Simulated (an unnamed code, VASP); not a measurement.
**Cross-check of LaS between VASP and the unnamed code**

One calculation is typed for both programs; each brings its own data sets and cutoff. How far apart do they land? The cell is taken from a series of VASP runs on this material, whose earlier steps may have relaxed, scaled or displaced it; both programs get it as it stands.

Main program and level: unnamed code; plane waves, with VASP 6.6.1 beside it; relaxation of cell and atoms at PBEsol with D4.

**1. Set-up**

It takes space group Fm-3m (No. 225, cubic). The conventional cell has a = 5.771 Å, b = 5.771 Å, c = 5.771 Å, α = 90.00°, β = 90.00°, γ = 90.00°. La has 6 S at 2.89 Å nearest. Nearest to S lie 6 La at 2.89 Å. Farther neighbours and most contacts between anions are not listed.

Structure file:

```cif
data_structure
_symmetry_space_group_name_H-M 'P 1'
_symmetry_Int_Tables_number 1
_cell_length_a 4.0810
_cell_length_b 4.0810
_cell_length_c 4.0810
_cell_angle_alpha 60.000
_cell_angle_beta 60.000
_cell_angle_gamma 60.000
_cell_volume 48.06
loop_
_atom_site_label
_atom_site_type_symbol
_atom_site_fract_x
_atom_site_fract_y
_atom_site_fract_z
_atom_site_occupancy
La1 La 0.00000 0.00000 0.00000 1
S2 S 0.50000 0.50000 0.50000 1
```

**2. VASP: relaxation of cell and atoms, PBEsol with D4**

The relaxed volume is the usual yardstick between codes: its relative difference is about their pressure difference at one cell divided by the bulk modulus.

Lines of VASP's logs that name or quote its potential files are left out.

INCAR

```
SYSTEM = LaS
PREC = Accurate
ENCUT = 450
EDIFF = 1E-06
NELM = 100
ISMEAR = 1
SIGMA = 0.15
LREAL = .FALSE.
ALGO = Normal
GGA = PS
IVDW = 13
NBANDS = 14
LORBIT = 11
LWAVE = .FALSE.
LCHARG = .FALSE.
KPAR = 2
IBRION = 2
NSW = 50
ISIF = 3
EDIFFG = -0.01
```

POSCAR

```
LaS
1.0
    0.0000000000      2.8856870601      2.8856870601
    2.8856870601      0.0000000000      2.8856870601
    2.8856870601      2.8856870601      0.0000000000
La S
1 1
Direct
    0.0000000000      0.0000000000      0.0000000000
    0.5000000000      0.5000000000      0.5000000000
```

KPOINTS

```
Automatic mesh
0
Gamma
14 14 14
0 0 0
```

PAW data sets: La and S (PBE family, release 64).

The run is started by

```console
mpirun -np 2 vasp_std
```

Numbers of over 12 decimals in the logs are rounded to 6 here.

Log:

```text
[banner, memory and clock lines left out]
running    2 mpi-ranks, on    1 nodes
 distrk:  each k-point on    1 cores,    2 groups
 distr:  one band on    1 cores,    1 groups

 POSCAR found type information on POSCAR LaS
 POSCAR found :  2 types and       2 ions
|                                                                             |
|               ----> ADVICE to this user running VASP <----                  |
|                                                                             |
|     You enforced a specific xc type in the INCAR file but a different       |
|     [... a line on the potential file left out ...]
|     I HOPE YOU KNOW WHAT YOU ARE DOING!                                     |
|                                                                             |

 LDA part: xc-table for (Slater+PW92), standard interpolation
 POSCAR, INCAR and KPOINTS ok, starting setup
 FFT: planning ... GRIDC
 FFT: planning ... GRID_SOFT
 FFT: planning ... GRID
 WAVECAR not read
 entering main loop
       N       E                     dE             d eps       ncg     rms          rms(c)
DAV:   1     0.140025727364E+03    0.14003E+03   -0.55577E+03  2920   0.141E+03
DAV:   2     0.233779788114E+01   -0.13769E+03   -0.13062E+03  3822   0.231E+02
DAV:   3    -0.136218192414E+02   -0.15960E+02   -0.15372E+02  4682   0.108E+02
DAV:   4    -0.143149958290E+02   -0.69318E+00   -0.65723E+00  5046   0.202E+01
DAV:   5    -0.143577945579E+02   -0.42799E-01   -0.42718E-01  4542   0.405E+00    0.500E+00
DAV:   6    -0.142117065893E+02    0.14609E+00   -0.38904E-01  4388   0.311E+00    0.334E+00
DAV:   7    -0.141930332312E+02    0.18673E-01   -0.10203E-01  5068   0.227E+00    0.137E+00
DAV:   8    -0.141933661076E+02   -0.33288E-03   -0.26181E-02  4876   0.143E+00    0.247E-01
DAV:   9    -0.141932609832E+02    0.10512E-03   -0.50429E-03  5386   0.625E-01    0.120E-01
DAV:  10    -0.141936467216E+02   -0.38574E-03   -0.15495E-03  4204   0.354E-01    0.412E-02
DAV:  11    -0.141936976802E+02   -0.50959E-04   -0.76867E-04  5760   0.255E-01    0.431E-02
DAV:  12    -0.141937353994E+02   -0.37719E-04   -0.13021E-04  4254   0.980E-02    0.213E-02
DAV:  13    -0.141937490089E+02   -0.13610E-04   -0.58405E-05  5220   0.520E-02    0.180E-02
DAV:  14    -0.141937516568E+02   -0.26480E-05   -0.23055E-05  4244   0.414E-02    0.708E-03
DAV:  15    -0.141937517830E+02   -0.12612E-06   -0.16486E-06  3788   0.130E-02
   1 F= -.14649679E+02 E0= -.14649651E+02  d E =-.146497E+02
 curvature:   0.00 expect dE= 0.000E+00 dE for cont linesearch  0.000E+00
 trial: gam= 0.00000 g(F)=  0.203E-61 g(S)=  0.665E-05 ort = 0.000E+00 (trialstep = 0.100E+01)
 search vector abs. value=  0.665E-05
 reached required accuracy - stopping structural energy minimisation
```

OUTCAR, selected parts (step 2):

```text
ion  position               nearest neighbor table
   1  0.000  0.000  0.000-   2 2.89   2 2.89   2 2.89   2 2.89   2 2.89   2 2.89
   2  0.500  0.500  0.500-   1 2.89   1 2.89   1 2.89   1 2.89   1 2.89   1 2.89

  LATTYP: Found a face centered cubic cell.
 ALAT       =     5.7713741202

 Subroutine GETGRP returns: Found 48 space group operations
 (whereof 48 operations were pure point group operations)

The static configuration has the point symmetry O_h .

 Found    104 irreducible k-points:

   k-points           NKPTS =    104   k-points in BZ     NKDIM =    104   number of bands    NBANDS=     14

   dimension x,y,z NGX =    28 NGY =   28 NGZ =   28
   dimension x,y,z NGXF=    56 NGYF=   56 NGZF=   56

   ENCUT  =  450.0 eV  33.07 Ry    5.75 a.u.   7.06  7.06  7.06*2*pi/ulx,y,z

   NELECT =      17.0000    total number of electrons

 k-points in reciprocal lattice and weights: Automatic mesh
   0.00000000  0.00000000  0.00000000       0.000
   0.07142857  0.00000000  0.00000000       0.003
   0.14285714  0.00000000  0.00000000       0.003
   0.21428571  0.00000000  0.00000000       0.003
   0.28571429  0.00000000  0.00000000       0.003
   0.35714286  0.00000000  0.00000000       0.003
   0.42857143  0.00000000  0.00000000       0.003
   0.50000000  0.00000000  0.00000000       0.001
   0.07142857  0.07142857  0.00000000       0.002
[...]
-0.28571429  0.42857143  0.21428571       0.009
  -0.28571429  0.50000000  0.21428571       0.004

 average (electrostatic) potential at core
       1 -94.8316       2 -83.2178

 E-fermi :   9.1876

 k-point     1 :       0.0000    0.0000    0.0000
  band No.  band energies     occupation
    ...
      4      -7.1769      2.00000
      5      -4.7272      2.00000
      6       5.9691      2.00000
      7       5.9691      2.00000
      8       5.9691      2.00000
      9       9.3534     -0.06579
     10       9.3534     -0.06579
     11       9.3534     -0.06579
     12      10.3873     -0.00000
     13      10.3873     -0.00000
    ...

 k-point     2 :       0.0714    0.0000    0.0000
  band No.  band energies     occupation
    ...
      4      -7.1803      2.00000
      5      -4.6019      2.00000
      6       5.7757      2.00000
      7       5.8472      2.00000
      8       5.8472      2.00000
      9       9.3255     -0.02926
     10       9.4340     -0.04223
     11       9.4340     -0.04223
     12      10.5361     -0.00000
     13      10.5361     -0.00000
    ...

 k-point     3 :       0.1429    0.0000    0.0000
  band No.  band energies     occupation
    ...
      4      -7.1896      2.00000
      5      -4.2937      2.00000
      6       5.3012      2.00000
      7       5.5474      2.00000
      8       5.5474      2.00000
      9       9.3032      0.03553
     10       9.6602     -0.00008
     11       9.6602     -0.00008
     12      10.8564     -0.00000
     13      10.8564     -0.00000
    ...

  DFT-D4 for vdW energy calculation

  Edisp (eV):   -0.45593

  Total      -0.00958    -0.00958    -0.00958     0.00000     0.00000     0.00000
  in kB      -0.31948    -0.31948    -0.31948     0.00000     0.00000     0.00000
  external pressure =       -0.32 kB  Pullay stress =        0.00 kB

  energy-cutoff  :      450.00
  volume of cell :       48.06
      direct lattice vectors                 reciprocal lattice vectors
     0.000000000  2.885687060  2.885687060    -0.173268961  0.173268961  0.173268961
     2.885687060  0.000000000  2.885687060     0.173268961 -0.173268961  0.173268961
     2.885687060  2.885687060  0.000000000     0.173268961  0.173268961 -0.173268961

 POSITION                                       TOTAL-FORCE (eV/Angst)
 -----------------------------------------------------------------------------------
      0.00000      0.00000      0.00000         0.000000     -0.000000      0.000000
      2.88569      2.88569      2.88569        -0.000000      0.000000     -0.000000
 -----------------------------------------------------------------------------------
    total drift:                                0.000000      0.000000      0.000000

  FREE ENERGIE OF THE ION-ELECTRON SYSTEM (eV)
  ---------------------------------------------------
  free  energy   TOTEN  =       -14.6496794835 eV

  energy  without entropy=      -14.6495941695  energy(sigma->0) =      -14.64965105

 reached required accuracy - stopping structural energy minimisation

 total charge
# of ion       s       p       d       f       tot
--------------------------------------------------
    1        2.023   5.635   0.776   0.183   8.617
    2        1.319   2.428   0.000   0.000   3.747
--------------------------------------------------
tot          3.343   8.063   0.776   0.183  12.364

[... 3 further parts left out ...]
```

**3. The unnamed code: relaxation of cell and atoms, PBEsol with D4**

The unnamed code runs on its default PAW (the set named soft_2) files.

The same cell, functional, mesh and smearing now go to the unnamed code, which takes its cutoff from its data sets.

input.yaml

```yaml
crystal:
  lattice:
    - [0.0, 2.8856870601, 2.8856870601]
    - [2.8856870601, 0.0, 2.8856870601]
    - [2.8856870601, 2.8856870601, 0.0]
  atoms:
    - { symbol: La, position: [0.0, 0.0, 0.0] }
    - { symbol: S, position: [0.5, 0.5, 0.5] }
hamiltonian:
  xc: pbesol
  pseudopotentials: { kind: paw }
  dispersion: d4
kpoints:
  mp_grid: { grid: [14, 14, 14] }
scf:
  occupations: { method: methfessel_paxton, width: 0.15 }
relax:
  f_tol: 0.01
  max_steps: 60
  cell: { stress_tol: 0.05 }
output:
  forces: true
  stress: true
```

The run is started by

```console
dft run input.yaml --threads 4 --pin off --max-ram 9216MiB --backend cpu --events-out ev --progress --plain --runs-dir out
```

Log:

```text
Engine: dft, x86_64-unknown-linux-gnu
Pseudopotentials: kind: paw
Pseudopotential: La, paw, valence charge 11, recommended cutoff 420 eV (normal), La.paw
Pseudopotential: S, paw, valence charge 6, recommended cutoff 420 eV (normal), S.paw
Functional definition: PBEsol
  exchange = pbesol_x
  correlation = pbesol_c
Crystal: 2 atoms, lattice volume = 48.059 Å³
Basis set: ecut = 420 eV, 941 PW (Γ), exchange–correlation on 60×60×60 points (8 copies of the dense FFT grid, shifted against one another)
Bands: 13, of which v1, the nominal top of the filled ones, is band 9 counted from 1 (8 counted from 0)
Symmetry: 48 space group operations
Space group: Fm-3m (ITA 225), of the structure as read, at distance tolerance 3.6e-5 Å
k-points: 104 of 2744
Non-local potential: La, projectors of the file, l = 0: 3, l = 1: 2, l = 2: 2, l = 3: 3
Non-local potential: S, projectors of the file, l = 0: 2, l = 1: 2, l = 2: 2
PAW form: soft (Blöchl's): semilocal exchange-correlation on the pseudo side does not see the compensation charge
PAW frozen core: La, regenerated for the run's functional, and the local potential with it (the file was generated under x = pbe(κ = 0.804, μ = 0.219515), c = pbe(β = 0.066725))
PAW frozen core: S, regenerated for the run's functional, and the local potential with it (the file was generated under x = pbe(κ = 0.804, μ = 0.219515), c = pbe(β = 0.066725))
PAW one-centre angular grid: La, 590 points (default); XC on 64 Gauss nodes
PAW one-centre angular grid: S, 110 points (default); XC on 64 Gauss nodes
Initial density: superposition of atomic densities (neutral atoms: chi_scale 0, normalization atom), corrected by the library's trained network
Initial wavefunctions: pseudopotential atomic-orbital guess
Functional: x = pbesol(κ = 0.804, μ = 0.123457), c = pbesol(β = 0.046)
SCF iter   1: F=—  HF=-7051.107753 eV  |F-HF|=—  |Δ(HF+E_count)|=         —  Δρ=4.05e-3  dr2=1.30e-2  ethr=1.77e-3  ⟨swp⟩=4.4  Hψ=6801  notcnv=0
preconditioner: auto → Kerker (q_TF=auto, 2.294 Å⁻¹)  [metal: Δε(μ)=0.028 eV  Ē_g=11.730 eV  σ=0.150 eV  W_gap=0.15  n_scr=14 (ndim 8)  ℏωp=20.7 eV  f_vac=0.000  D(μ)=1.18/eV (n_scr^D=8)]
SCF iter   2: F=—  HF=-7051.103980 eV  |F-HF|=—  |Δ(HF+E_count)|=   3.77e-3  S|Δr|=    0.00e0  Δρ=1.94e-3  dr2=2.82e-3  ethr=7.62e-5  ⟨swp⟩=2.0  Hψ=3010  notcnv=0
SCF iter   3: F=—  HF=-7051.103319 eV  |F-HF|=—  |Δ(HF+E_count)|=   6.62e-4  S|Δr|=    0.00e0  Δρ=4.37e-4  dr2=1.02e-4  ethr=1.66e-5  ⟨swp⟩=2.0  Hψ=1756  notcnv=0
SCF iter   4: F=—  HF=-7051.103312 eV  |F-HF|=—  |Δ(HF+E_count)|=   6.74e-6  S|Δr|=    0.00e0  Δρ=1.19e-4  dr2=8.46e-6  ethr=5.97e-7  ⟨swp⟩=2.3  Hψ=2175  notcnv=0
SCF iter   5: F=—  HF=-7051.103314 eV  |F-HF|=—  |Δ(HF+E_count)|=   2.13e-6  S|Δr|=    0.00e0  Δρ=2.87e-5  dr2=4.67e-7  ethr=4.98e-8  ⟨swp⟩=2.0  Hψ=1815  notcnv=0
SCF iter   6: F=-7051.103314 eV  HF=-7051.103314 eV  |F-HF|=6.19e-9  |Δ(HF+E_count)|=   8.23e-8  S|Δr|=    0.00e0  Δρ=7.54e-6  dr2=1.43e-8  ethr=5.88e-10  ⟨swp⟩=4.2  Hψ=4489  notcnv=0
SCF 1 converged in 6 iterations: F = -7051.103314 eV  dr2 = 1.43e-8
  greatest PAW one-centre occupation: 0.971 electrons in one spin orbital (limit 2), on the La atom at site 0 (counted from 0), in its partial waves of l = 0
relax step   1: F+E_penalty+E_count = -7051.10331400 eV  Δ(F+E_penalty+E_count) = +0.000e0 eV  max|allowed force component| = 2.531e-30 eV/Å  Δτ_max = 0.0000 Å  P = +0.084 GPa  Ω = 48.059 Å³  (6 SCF iters, dr2 threshold 1.00e-7 eV, accepted)
[...]
relax step   2: F+E_penalty+E_count = -7051.10329686 eV  Δ(F+E_penalty+E_count) = +1.714e-5 eV  max|allowed force component| = 1.175e-30 eV/Å  Δτ_max = 0.0000 Å  P = -0.126 GPa  Ω = 48.167 Å³  energy of the carried Pulay correction = -3.026e-6 eV  (4 SCF iters, dr2 threshold 1.77e-8 eV, rejected (line search))
[...]
relax step   3: F+E_penalty+E_count = -7051.10332412 eV  Δ(F+E_penalty+E_count) = -1.012e-5 eV  max|allowed force component| = 1.767e-30 eV/Å  Δτ_max = 0.0000 Å  P = -0.000 GPa  Ω = 48.103 Å³  energy of the carried Pulay correction = -1.213e-6 eV  (5 SCF iters, accepted)
[...]
relax step   4: F+E_penalty+E_count = -7051.10332475 eV  Δ(F+E_penalty+E_count) = -6.303e-7 eV  max|allowed force component| = 4.733e-30 eV/Å  Δτ_max = 0.0000 Å  P = -0.000 GPa  Ω = 48.103 Å³  stress off target by 1.24e-4 GPa  SCF on the basis re-selected at this cell (its energy is not comparable with the rows above)  (3 SCF iters)
basis re-selected at this cell: Δ(F+E_penalty+E_count) = -6.303e-7 eV, ΔP = +0.000 GPa vs the last step (what re-selecting the basis moved, of the pressure what is left beyond the Pulay correction that the steps carried, after the strain that the cell walked since its last selection, with what the two solves' SCF thresholds leave and, on support functions, any second-order correction that the steps lacked; it is no m [...]
SCF converged after 3 iterations
Stability not checked: this state was not tested for a lower state beside it, because cold or Methfessel-Paxton smearing, or corrected tetrahedra, fill the levels in a way that the test cannot read (fill_not_monotonic; see scf.lower_state_search)
Free energy (F): -7051.103325 eV
Harris-Foulkes:  -7051.103325 eV  (|F-HF|=5.46e-12)
Internal energy: -7051.103185 eV  (E = F + TS)
E sigma→0 (E₀):  -7051.103290 eV
Entropy (-TS):   -0.000140 eV (-0.070 meV/atom)
Fermi energy:    12.108627 eV
--- Per-component energies (eV) ---
  E_band       = -12.805982
  E_kinetic    = 302.473448
  E_local      = -371.409100  (includes V_loc(G=0)·N_el)
  E_nonlocal   = 126.465420
  E_hartree    = 118.967121
  E_xc         = -236.476663
  E_vxc        = -237.308710  (∫ρ·V_xc dr)
  E_paw        = -5913.791093  (= ΣΔE_a)
  E_vpaw       = -70.961298  (= ΣTr[D̂ρ^β])
  E_aug_tail   = 0.000002  (compensation charges beyond the density's cutoff)
  E_ewald      = -1077.107874
  E_disp       = -0.455905  (pairwise vdW)
  E_core_change = 0.231459  (= ΣΔE_core)
  E_smearing   = -0.000140  (= −TS)
  E_closure    = -0.000000  (closes the sum)
  Σ components = -7051.103325   (vs F -7051.103325, Δ=0.00e0)
--- Forces (eV/Å), atoms counted from 1 ---
  atom   1  La     0.00000000    -0.00000000    -0.00000000
  atom   2  S     -0.00000000     0.00000000     0.00000000
  max |Σ_I F_I| component: 6.31e-30 eV/Å
--- Stress (GPa, compression-positive) ---
       -0.000124      -0.000000       0.000000
       -0.000000      -0.000124      -0.000000
       -0.000000      -0.000000      -0.000124
  P = ⅓ Tr σ = -0.0001 GPa (-0.001 kbar)
--- Relaxed structure (3 steps of the walk, 2 accepted, 1 SCFs on fresh bases) ---
  F+E_penalty+E_count = -7051.10332475 eV   max|allowed force component| = 4.733e-30 eV/Å   (the final SCF, on the basis selected at the relaxed cell)
  cell:  # Å, volume = 48.1026 Å³
    - [0.0, 2.886553, 2.886553]
    - [2.886553, 0, 2.886553]
    - [2.886553, 2.886553, 0.0]
  atoms:
    - { symbol: La, position: [0, 0, 0] }
    - { symbol: S, position: [0.5, 0.5, 0.5] }
```

It took 3.4 s on 4 threads of AMD EPYC 9R14 (Zen 4), shared host; peak memory 0.49 GiB; 9 s of CPU time.

**4. Comparison**

Known differences besides the potentials themselves: both relaxations stop at a tolerance, which leaves soft axes loose, and VASP keeps its plane-wave basis; the cutoff is 420 eV in the unnamed code and 450 eV in VASP; the unnamed code makes its cores anew for this functional, VASP keeps those of its PBE data sets; VASP leaves aspherical gradient terms in its spheres out (LASPH is not set), the unnamed code keeps them; the unnamed code adds a Pulay correction to the stress that steers its cell, VASP none. Total energies have different zeros and are not compared.

Compared:

```
                                         quantity  unnamed  VASP  difference
                                      volume (Å³)   48.10  48.06     +0.09 %
edge a after relaxation, in the typed setting (Å)   4.082  4.081     +0.03 %
```

The walks stopped with 0.00 GPa left in the unnamed code and -0.03 GPa in VASP; each walk ends within a tolerance, so the volume difference is uncertain by about these residues over the bulk modulus, most in soft cells.

**5. Results**

```json
{"difference in volume (relaxation of cell and atoms, PBEsol with D4)": "0.090 %"}
```

**Reading.** The difference in volume is 0.090 % (relaxation of cell and atoms, PBEsol with D4), within the 1.2 % picked in this series as the mark of a large difference, as far as the stopping tolerances let one tell. How closely two codes agree says nothing of how well the functional describes the real material.

[Lines on the potential files, build, host, timing and source positions are cut from VASP's logs without a mark.]

[Logs are printed without paths, hosts, clocks, repeated set-up lines and the standing remarks that a program may print on its own settings, such as how far it seeks lower states.]

[Hosts, paths, dates, database ids (printed as entryN), source tags and the programs' standing remarks are cut or masked in the printed files.]
